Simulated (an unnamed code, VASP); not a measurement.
# CrSBr in two plane-wave programs

One calculation is typed for both programs; each brings its own data sets. How far apart do they land? The cell is taken from a series of runs on this material, whose earlier steps may have relaxed, scaled, displaced or heated it; both programs get it as it stands.

Main program and level: unnamed code; plane waves, with VASP 6.6.1 beside it; PBEsol.

### Step 1. Set-up

It takes space group Pmmn (No. 59, orthorhombic). The conventional cell has a = 3.521 Å, b = 4.715 Å, c = 7.525 Å, α = 90.00°, β = 90.00°, γ = 90.00°. Nearest to Br lie 2 Cr at 2.49 Å. Nearest to Cr lie 4 S at 2.39 Å and 2 Br at 2.49 Å. Nearest to S lie 4 Cr at 2.39 Å. Farther neighbours and most contacts between anions are not listed.

Structure file:

```xyz
6
Lattice="3.5213 0.0000 0.0000 0.0000 4.7152 0.0000 0.0000 0.0000 7.5246" Properties=species:S:1:pos:R:3 pbc="T T T"
Br    1.7607    2.3576    2.7743
Br    0.0000    0.0000    4.7504
Cr    0.0000    2.3576    1.0158
Cr    1.7607    0.0000    6.5088
S     0.0000    0.0000    0.5968
S     1.7607    2.3576    6.9278
```

### Step 2. VASP: single point, PBEsol

A single point takes one fixed geometry, so differences don't come from the geometry; what else differs is listed under the comparison.

Lines of VASP's logs that name or quote its potential files are left out.

Input file INCAR:

```
PREC = Accurate
ENCUT = 520
EDIFF = 1E-7
ISMEAR = 0
SIGMA = 0.02
LREAL = False
LASPH = True
NELM = 150
ALGO = Normal
ISIF = 2
LWAVE = False
LCHARG = False
ISPIN = 2
MAGMOM = 0 0 3 3 0 0
LORBIT = 11
LMAXMIX = 4
GGA = PS
NBANDS = 38
```

Input file POSCAR:

```
CrSBr
1.0
    3.5213223178      0.0000000000      0.0000000000
    0.0000000000      4.7151629537      0.0000000000
    0.0000000000      0.0000000000      7.5246280077
Br Cr S
2 2 2
Direct
    0.5000000000      0.5000000000      0.3686896927
    0.0000000000      0.0000000000      0.6313103073
    0.0000000000      0.5000000000      0.1349998550
    0.5000000000      0.0000000000      0.8650001450
    0.0000000000      0.0000000000      0.0793176604
    0.5000000000      0.5000000000      0.9206823396
```

Input file KPOINTS:

```
Automatic mesh
0
Gamma
  6 5 3
```

The projector-augmented-wave data sets are Br, Cr_pv and S (PBE family, release 64).

Run with:

```sh
mpirun -np 1 vasp_std > vasp.out
```

Numbers of over 12 decimals in the logs are rounded to 6 here.

The log of the run:

```text
[banner, memory and clock lines left out]
POSCAR found type information on POSCAR BrCrS
 POSCAR found :  3 types and       6 ions
|                                                                             |
|                                                                             |
|     You enforced a specific xc type in the INCAR file but a different       |
|     [... a line on the potential file left out ...]
|     I HOPE YOU KNOW WHAT YOU ARE DOING!                                     |
|                                                                             |

 LDA part: xc-table for (Slater+PW92), standard interpolation
 POSCAR, INCAR and KPOINTS ok, starting setup
 FFT: planning ... GRIDC
 FFT: planning ... GRID_SOFT
 FFT: planning ... GRID
 WAVECAR not read
 entering main loop
N       E                     dE             d eps       ncg     rms          rms(c)
DAV:   1     0.475104649577E+03    0.47510E+03   -0.25044E+04  3848   0.126E+03
DAV:   2     0.217205498046E+00   -0.47489E+03   -0.44942E+03  3896   0.344E+02
DAV:   3    -0.398391101876E+02   -0.40056E+02   -0.39287E+02  4270   0.102E+02
DAV:   4    -0.407941812963E+02   -0.95507E+00   -0.95263E+00  4280   0.162E+01
DAV:   5    -0.408184416864E+02   -0.24260E-01   -0.24256E-01  5226   0.245E+00    0.204E+01
DAV:   6    -0.392459584011E+02    0.15725E+01   -0.27703E+01  4306   0.452E+01    0.192E+01
DAV:   7    -0.373378223434E+02    0.19081E+01   -0.12546E+01  4096   0.371E+01    0.821E+00
DAV:   8    -0.372699520467E+02    0.67870E-01   -0.10729E+00  4182   0.565E+00    0.372E+00
DAV:   9    -0.372497219122E+02    0.20230E-01   -0.19345E-01  4760   0.363E+00    0.125E+00
DAV:  10    -0.372445453284E+02    0.51766E-02   -0.53659E-02  4196   0.186E+00    0.476E-01
DAV:  11    -0.372447506028E+02   -0.20527E-03   -0.27786E-03  4648   0.293E-01    0.222E-01
DAV:  12    -0.372448368441E+02   -0.86241E-04   -0.39760E-04  4566   0.101E-01    0.123E-01
DAV:  13    -0.372448549394E+02   -0.18095E-04   -0.84564E-05  4226   0.565E-02    0.450E-02
DAV:  14    -0.372448570269E+02   -0.20875E-05   -0.21933E-05  4506   0.256E-02    0.202E-02
DAV:  15    -0.372448588936E+02   -0.18667E-05   -0.11490E-05  4378   0.176E-02    0.980E-03
DAV:  16    -0.372448595089E+02   -0.61540E-06   -0.10519E-06  4062   0.541E-03    0.405E-03
DAV:  17    -0.372448601368E+02   -0.62781E-06   -0.45115E-07  3764   0.300E-03    0.231E-03
DAV:  18    -0.372448602270E+02   -0.90242E-07   -0.70777E-08  2740   0.125E-03
   1 F= -.37244860E+02 E0= -.37244860E+02  d E =-.172361E-08  mag=     6.0000
```

Hardware: 1 MPI rank of an x86-64 processor (model not recorded), shared host.

Parts of OUTCAR (step 2):

```text
 ion  position               nearest neighbor table
   1  0.500  0.500  0.369-   3 2.49   3 2.49
   2  0.000  0.000  0.631-   4 2.49   4 2.49
   3  0.000  0.500  0.135-   6 2.39   6 2.39   5 2.39   5 2.39   1 2.49   1 2.49
   4  0.500  0.000  0.865-   5 2.39   5 2.39   6 2.39   6 2.39   2 2.49   2 2.49
   5  0.000  0.000  0.079-   4 2.39   4 2.39   3 2.39   3 2.39
   6  0.500  0.500  0.921-   3 2.39   3 2.39   4 2.39   4 2.39

The overall configuration has the point symmetry C_2v.
 The point group associated with its full space group is D_2h.

----------------------------------------------------------------------------------------

  volume of cell :     124.9360

  direct lattice vectors                    reciprocal lattice vectors
     3.521322318  0.000000000  0.000000000     0.283984228  0.000000000  0.000000000
     0.000000000  4.715162954  0.000000000     0.000000000  0.212081748  0.000000000
     0.000000000  0.000000000  7.524628008     0.000000000  0.000000000  0.132896935

 Following reciprocal coordinates:
            Coordinates               Weight
[...]
band No.  band energies     occupation
      1     -37.0991      1.00000
      2     -37.0991      1.00000
      3     -37.0828      1.00000
      4     -37.0828      1.00000
      5     -37.0305      1.00000
      6     -37.0305      1.00000
      7     -10.4803      1.00000
      8     -10.4803      1.00000
      9      -8.5019      1.00000
     10      -8.5019      1.00000
     11      -1.0492      1.00000
     12      -1.0492      1.00000
     13      -0.4746      1.00000
     14      -0.4746      1.00000
     15       0.3912      1.00000
     16       0.3912      1.00000
     17       1.2261      1.00000
     18       1.2261      1.00000
     19       1.8175      1.00000
     20       1.8175      1.00000
     21       2.3214      1.00000
     22       2.3214      1.00000
     23       5.1664      0.00000
     24       5.1664      0.00000
     25       6.0542      0.00000
     26       6.0542      0.00000
     27       6.2385      0.00000
     28       6.2385      0.00000
     29       6.9623      0.00000
     30       6.9623      0.00000
     31       7.3672      0.00000
     32       7.3672      0.00000
     33      10.5654      0.00000
     34      10.5654      0.00000
     35      11.3577      0.00000
     36      11.3577      0.00000
     37      12.4596      0.00000

 k-point    21 :       0.0000    0.4000    0.3333
  band No.  band energies     occupation
      1     -37.1060      1.00000
      2     -37.1030      1.00000
      3     -37.0836      1.00000
      4     -37.0816      1.00000
      5     -37.0100      1.00000
      6     -37.0079      1.00000
      7     -10.9468      1.00000
      8     -10.7967      1.00000
      9      -9.0854      1.00000
     10      -8.5632      1.00000
     11      -1.3033      1.00000
     12      -0.6441      1.00000
     13       0.0019      1.00000
     14       0.4545      1.00000
     15       0.8614      1.00000
     16       1.0996      1.00000
     17       1.1014      1.00000
     18       1.2612      1.00000
     19       2.1529      1.00000
     20       2.4459      1.00000
     21       2.7417      1.00000
     22       3.2072      1.00000
     23       5.1849      0.00000
     24       5.2826      0.00000
     25       5.9405      0.00000
     26       6.0589      0.00000
     27       6.1457      0.00000
     28       6.2689      0.00000
     29       7.4751      0.00000
     30       7.5135      0.00000
     31       7.5293      0.00000
     32       7.9594      0.00000
     33      10.1739      0.00000
     34      10.5790      0.00000
     35      11.5518      0.00000
     36      11.9776      0.00000
     37      12.6872      0.00000

 k-point    22 :       0.1667    0.4000    0.3333
  band No.  band energies     occupation
      1     -37.1048      1.00000
      2     -37.1020      1.00000
      3     -37.0835      1.00000
      4     -37.0816      1.00000
      5     -37.0152      1.00000
      6     -37.0135      1.00000
      7     -10.8429      1.00000
      8     -10.7062      1.00000
      9      -8.9643      1.00000
     10      -8.4824      1.00000
     11      -1.1827      1.00000
     12      -0.5210      1.00000
     13      -0.1772      1.00000
     14       0.2079      1.00000
     15       0.4741      1.00000
     16       0.7732      1.00000
     17       1.2238      1.00000
     18       1.3945      1.00000
     19       1.5916      1.00000
     20       1.8798      1.00000
     21       2.5193      1.00000
     22       2.9306      1.00000
     23       5.5584      0.00000
     24       5.7032      0.00000
     25       6.0158      0.00000
     26       6.0874      0.00000
     27       6.1904      0.00000
     28       6.2444      0.00000
     29       7.1727      0.00000
     30       7.2039      0.00000
     31       7.6248      0.00000
     32       7.9943      0.00000
     33      11.0849      0.00000
     34      11.4218      0.00000
     35      11.6905      0.00000
     36      12.3121      0.00000
     37      12.3463      0.00000

 k-point    23 :       0.3333    0.4000    0.3333
  band No.  band energies     occupation
      1     -37.1022      1.00000
      2     -37.1004      1.00000
      3     -37.0831      1.00000
      4     -37.0819      1.00000
      5     -37.0256      1.00000
      6     -37.0246      1.00000
      7     -10.6157      1.00000
      8     -10.5278      1.00000
      9      -8.6575      1.00000
     10      -8.3365      1.00000
     11      -1.4190      1.00000
     12      -0.9984      1.00000
     13      -0.2666      1.00000
     14      -0.1265      1.00000
     15       0.0405      1.00000
     16       0.5745      1.00000
     17       0.9074      1.00000
     18       1.0932      1.00000
     19       1.5085      1.00000
     20       1.9470      1.00000
     21       2.2231      1.00000
     22       2.3758      1.00000
     23       5.6443      0.00000
     24       5.7166      0.00000
     25       6.1207      0.00000
     26       6.1900      0.00000
     27       6.2960      0.00000
     28       6.3423      0.00000
     29       7.1984      0.00000
     30       7.2625      0.00000
     31       7.6267      0.00000
     32       7.7305      0.00000
     33      10.8863      0.00000
     34      11.2531      0.00000
     35      11.5727      0.00000
     36      11.9932      0.00000
     37      12.8017      0.00000

------------------------ aborting loop because EDIFF is reached ----------------------------------------

  FORCE on cell =-STRESS in cart. coord.  units (eV):
  Direction    XX          YY          ZZ          XY          YZ          ZX
  --------------------------------------------------------------------------------------
  augment   134.84317   132.75449   133.62733     0.00000     0.00000     0.00000
  -------------------------------------------------------------------------------------
  Total       -1.0388203     -0.8490130     -0.4405003      0.0000000      0.0000000      0.0000000
  in kB      -13.3218181    -10.8877321     -5.6489706      0.0000000      0.0000000      0.0000000
  external PRESSURE =      -9.9528403 kB  Pullay stress =       0.0000000 kB

 VOLUME and BASIS-vectors are now :
 -----------------------------------------------------------------------------
  energy-cutoff  :      520.00
  volume of cell :      124.94
      direct lattice vectors                 reciprocal lattice vectors
     3.521322318  0.000000000  0.000000000     0.283984228  0.000000000  0.000000000
     0.000000000  4.715162954  0.000000000     0.000000000  0.212081748  0.000000000
     0.000000000  0.000000000  7.524628008     0.000000000  0.000000000  0.132896935

 POSITION                                       TOTAL-FORCE (eV/Angst)
 -----------------------------------------------------------------------------------
      1.76066      2.35758      2.77425         0.000000      0.000000     -0.249196
      0.00000      0.00000      4.75038         0.000000      0.000000      0.249196
      0.00000      2.35758      1.01582         0.000000      0.000000     -0.259877
      1.76066      0.00000      6.50880         0.000000      0.000000      0.259877
      0.00000      0.00000      0.59684         0.000000      0.000000     -0.305522
      1.76066      2.35758      6.92779         0.000000      0.000000      0.305522
 -----------------------------------------------------------------------------------
    total drift:                                0.000000     -0.000000      0.000000

  FREE ENERGIE OF THE ION-ELECTRON SYSTEM (eV)
  ---------------------------------------------------
  free  energy   TOTEN  =       -37.2448602270 eV

  energy  without entropy=      -37.2448602253  energy(sigma->0) =      -37.24486023

 total charge
# of ion       s       p       d       tot
------------------------------------------
    1        1.609   3.222   0.026   4.857
    2        1.609   3.222   0.026   4.857
    3        0.279   6.277   4.087  10.643
    4        0.279   6.277   4.087  10.643
    5        1.326   2.384   0.000   3.710
    6        1.326   2.384   0.000   3.710
--------------------------------------------------
tot          6.428  23.767   8.226  38.421

 magnetization (x)
# of ion       s       p       d       tot
------------------------------------------
    1        0.001   0.002   0.007   0.010
    2        0.001   0.002   0.007   0.010
    3        0.037   0.037   2.824   2.898
    4        0.037   0.037   2.824   2.898
    5       -0.008  -0.107   0.000  -0.115
    6       -0.008  -0.107   0.000  -0.115
--------------------------------------------------
tot          0.061  -0.137   5.661   5.585

[... 1 further part left out ...]
```

The magnetic state follows from one typed start and may not be the lowest.

[end of part 1 of 2]

[Lines on the potential files, build, host, timing and source positions are cut from VASP's logs without a mark.]

[Logs are printed without paths, hosts, clocks, repeated set-up lines and the standing remarks that a program may print on its own settings, such as how far it seeks lower states.]

[Hosts, paths, dates, database ids (printed as entryN), source tags and the programs' standing remarks are cut or masked in the printed files.]

[VASP runs that did not converge can be left out without a line of their own.]
